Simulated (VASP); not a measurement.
Write the native input for VASP 6.6.1 that does the following.

```yaml
Task: single point
Functional: PBEsol
Potentials_or_basis: VASP PAW PBE potentials, release 64 (Ti_sv, Rh_pv)
Cutoff: 520 eV
k_mesh: 14 × 14 × 12
Occupations: gaussian, width 0.1 eV
Spin: no spin polarisation
Dipole_correction: no
Further_INCAR_settings: ALGO = Normal; EDIFF = 1e-06; NBANDS = 20
```

The structure of TiRh lies in POSCAR:

```
TiRh
1.0
    2.9265598354      0.0000000000      0.0000000000
    0.0000000000      2.9265598354      0.0000000000
    0.0000000000      0.0000000000      3.3702374158
Ti Rh
1 1
Direct
    0.5000000000      0.5000000000      0.5000000000
    0.0000000000      0.0000000000      0.0000000000
```

The input as run:

INCAR

```
SYSTEM = TiRh
ALGO     = Normal         ! electronic algorithm
EDIFF    = 1E-6           ! SCF threshold, eV
ENCUT    = 520            ! plane-wave cutoff, eV
GGA      = PS             ! functional
ISIF     = 2              ! what is computed and relaxed
ISMEAR   = 0              ! smearing method
LASPH    = .True.         ! aspherical terms in the spheres
LCHARG   = .False.        ! write CHGCAR
LREAL    = .False.        ! projectors in reciprocal space
LWAVE    = .False.        ! write WAVECAR
NBANDS   = 20             ! bands
NELM     = 100            ! most SCF steps
PREC     = Accurate       ! precision mode
SIGMA    = 0.1            ! smearing width, eV
```

KPOINTS

```
k-points
0
Gamma
  14 14 12
  0 0 0
```

Potentials or basis: VASP PAW PBE potentials, release 64 (Ti_sv, Rh_pv).

Command:

```sh
$ cat potpaw_PBE.64/Ti_sv/POTCAR potpaw_PBE.64/Rh_pv/POTCAR > POTCAR
$ mpirun -np 1 vasp_std > vasp.out
```

It gave:

```
Pressure : 0.0 GPa
```

Caveat: the PAW data sets were made with another functional, which shifts forces and pressure a little.

Wall time 58 s on 1 thread of AMD EPYC 9R45 96-Core Processor (Zen 5), on a shared host, peak memory 0.23 GiB.
